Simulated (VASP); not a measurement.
# ZrS2 (P1) in VASP: notebook, part 2 of 2

VASP 6.6.1. The steps go on from the part before.

### Step 3. Single point, PBE

The input, INCAR:

```
SYSTEM = ZrS2
  PREC = Accurate
  ENCUT = 400
  EDIFF = 1E-6
  ISMEAR = 0
  SIGMA = 0.1
  LREAL = .False.
  LASPH = .True.
  NELM = 120
  ALGO = Normal
  ISIF = 2
  LWAVE = .False.
  LCHARG = .False.
  GGA = PE
  NBANDS = 19
  NELECT = 26.0
  GGA_COMPAT = .False.
```

The input, KPOINTS:

```
regular mesh
0
Gamma
  3 3 1
  0 0 0
```

The input, POSCAR:

```
ZrS2
1.0
    3.6913825498      0.0000000000      0.0000000000
   -1.8456912749      3.1968310632      0.0000000000
    0.0000000000      0.0000000000      6.0410770100
Zr S
1 2
Direct
   -0.0021531377      0.0129994357      0.0038393816
    0.6734768537      0.3527831086      0.7283247661
    0.3326494372      0.6102289928      0.2607508557
```

Potentials or basis: VASP PAW PBE potentials, release 64 (Zr_sv, S).

Command:

```bash
$ cat potpaw_PBE.64/Zr_sv/POTCAR potpaw_PBE.64/S/POTCAR > POTCAR
$ mpirun -np 1 vasp_std > vasp.out
```

OUTCAR:

```text
SYSTEM = ZrS2
   PREC = Accurate
   ENCUT = 400
   EDIFF = 1E-6
   ISMEAR = 0
   LREAL = .False.
   LASPH = .True.
   NELM = 120
   ISIF = 2
   GGA = PE
   NELECT = 26.0

 ion  position               nearest neighbor table
   1  0.998  0.013  0.004-   3 2.46   3 2.65   2 2.69   2 2.70   2 2.73   3 2.83
   2  0.673  0.353  0.728-   1 2.69   1 2.70   1 2.73
   3  0.333  0.610  0.261-   1 2.46   1 2.65   1 2.83

  LATTYP: Found a hexagonal cell.
 ALAT       =     3.6913825498
 C/A-ratio  =     1.6365350728

  Lattice vectors:

 A1 = (   3.6913825498,   0.0000000000,   0.0000000000)
 A2 = (  -1.8456912749,   3.1968310632,   0.0000000000)
 A3 = (   0.0000000000,   0.0000000000,   6.0410770100)

Analysis of symmetry for initial positions (statically):
=====================================================================
 Subroutine PRICEL returns:
 Original cell was already a primitive cell.

 Routine SETGRP: Setting up the symmetry group for a
 hexagonal supercell.

 Subroutine GETGRP returns: Found  1 space group operations
 (whereof  1 operations were pure point group operations)
 out of a pool of 24 trial point group operations.

The static configuration has the point symmetry C_1 .

Analysis of symmetry for dynamics (positions and initial velocities):
=====================================================================
 Subroutine PRICEL returns:
 Original cell was already a primitive cell.

 Routine SETGRP: Setting up the symmetry group for a
 hexagonal supercell.

 Subroutine GETGRP returns: Found  1 space group operations
 (whereof  1 operations were pure point group operations)
 out of a pool of 24 trial point group operations.

The dynamic configuration has the point symmetry C_1 .

[... 93 lines left out ...]
   EMIN   =  10.00;   EMAX   =-10.00  energy-range for DOS
   EFERMI =   0.00;   METHOD = LEGACY
   ISMEAR =     0;   SIGMA  =   0.10  broadening in eV -4-tet -1-fermi 0-gaus
   EFERMI_NEDOS =   21; number of points for ismear=-14 and -15
   IALGO  =     38    algorithm
   IMIX   =      4    mixing-type and parameters
     AMIX     =   0.40;   BMIX     =  1.00
     AMIX_MAG =   1.60;   BMIX_MAG =  1.00
  volume/ion in A,a.u.               =      23.76       160.36
  Fermi-wavevector in a.u.,A,eV,Ry     =   1.169656  2.210330 18.614072  1.368096
  Thomas-Fermi vector in A             =   2.306126
   LORBIT       =      0    0 simple, 1 ext, 2 COOP (PROOUT), +10 PAW based schemes
   GGA     = PE    functional components
   LHFCALC =     F    Hartree Fock is set to
   AEXX    =    0.0000 exact exchange contribution
   IVDW    =     0    specifies the selected vdW correction
   LEPSILON=     F    determine dielectric tensor
   LRPA    =     F    only Hartree local field effects (RPA)
 non-spin polarized calculation
 Gauss-broadening in eV      SIGMA  =   0.10
  energy-cutoff  :      400.00
  volume of cell :       71.29
 maximum number of plane-waves:      1302
   NGX = 13   NGY = 13   NGZ = 19

 number of electron      26.0000001 magnetization

 Free energy of the ion-electron system (eV)
  ---------------------------------------------------
  ext. energy  EPLUGINS =         0.00000000
  ---------------------------------------------------
  free energy    TOTEN  =        -9.34954444 eV

  energy without entropy =       -9.34945782  energy(sigma->0) =       -9.34950113

 E-fermi :   7.1781     XC(G=0):  -9.9930

 val. band max:        6.9544330882   @ k =   0.0000   0.0000   0.0000
 cond. band min:       7.4156099313   @ k =   0.3333   0.3333   0.0000
 fundamental gap:      0.4611768430
 Fermi energy:         7.1780727880

 k-point     1 :       0.0000    0.0000    0.0000
  band No.  band energies     occupation
      1     -43.0986      2.00000
      2     -21.2045      2.00000
      3     -21.1675      2.00000
      4     -21.1266      2.00000
      5      -8.3547      2.00000
      6      -7.0042      2.00000
[... 87 lines left out ...]
      6      -6.9616      2.00000
[... 11 lines left out ...]
     18      10.8139      0.00000
     19      13.2645      0.00000

------------------------ aborting loop because EDIFF is reached ----------------------------------------

  FORCE on cell =-STRESS in cart. coord.  units (eV):
  Direction    XX          YY          ZZ          XY          YZ          ZX
  --------------------------------------------------------------------------------------
  -------------------------------------------------------------------------------------
  Total       14.7020924     16.9970682     17.4172616      0.4658275      2.2059856     -0.5990640
  in kB      330.4202208    381.9983481    391.4419297     10.4691784     49.5781296    -13.4635848
  external PRESSURE =     367.9534996 kB  Pullay stress =       0.0000000 kB

 VOLUME and BASIS-vectors are now :
 -----------------------------------------------------------------------------
  energy-cutoff  :      400.00
  volume of cell :       71.29
      direct lattice vectors                 reciprocal lattice vectors
     3.691382550  0.000000000  0.000000000     0.270901210  0.156404887  0.000000000
    -1.845691275  3.196831063  0.000000000     0.000000000  0.312809773  0.000000000
     0.000000000  0.000000000  6.041077010     0.000000000  0.000000000  0.165533397

 POSITION                                       TOTAL-FORCE (eV/Angst)
 -----------------------------------------------------------------------------------
      3.65944      0.04156      0.02319         0.640527     -1.502803     -1.343281
      1.83493      1.12779      4.39987        -0.040618     -0.155388      1.125255
      0.10164      1.95080      1.57522        -0.599910      1.658191      0.218026
 -----------------------------------------------------------------------------------
    total drift:                               -0.000084     -0.000000     -0.000251

  FREE ENERGIE OF THE ION-ELECTRON SYSTEM (eV)
  ---------------------------------------------------
  free  energy   TOTEN  =        -9.3495444371 eV

  energy  without entropy=       -9.3494578226  energy(sigma->0) =       -9.34950113
```

It took 5.7 s on 1 thread of AMD EPYC 9R14, shared host; peak memory 0.12 GiB.

Results:

| Property | Result |
| --- | --- |
| Free energy | -9.3495 eV |
| Largest force | 2.115 eV/Å |

Forces on the atoms (eV/Å):
```
Zr   0.641 -1.503 -1.343
S   -0.041 -0.155  1.125
S   -0.600  1.658  0.218
```

Levels at points of the mesh, in eV from the Fermi level:
| k point | band 10 | band 11 | band 12 | band 13 | band 14 | band 15 | band 16 | band 17 |
| --- | --- | --- | --- | --- | --- | --- | --- | --- |
| (0.00, 0.00, 0.00) | -3.17 | -3.02 | -3.01 | -0.66 | -0.54 | -0.22 | 1.08 | 1.64 |

Caveat: the k points lie up to 1.04 Å⁻¹ apart; the cell carries a net charge on a neutralising background, which shifts energy and pressure; the cell is charged against a uniform background, so pressure and absolute levels hang on convention; forces of over 1 eV/Å act on the atoms, so gaps and moduli don't describe the material at rest.
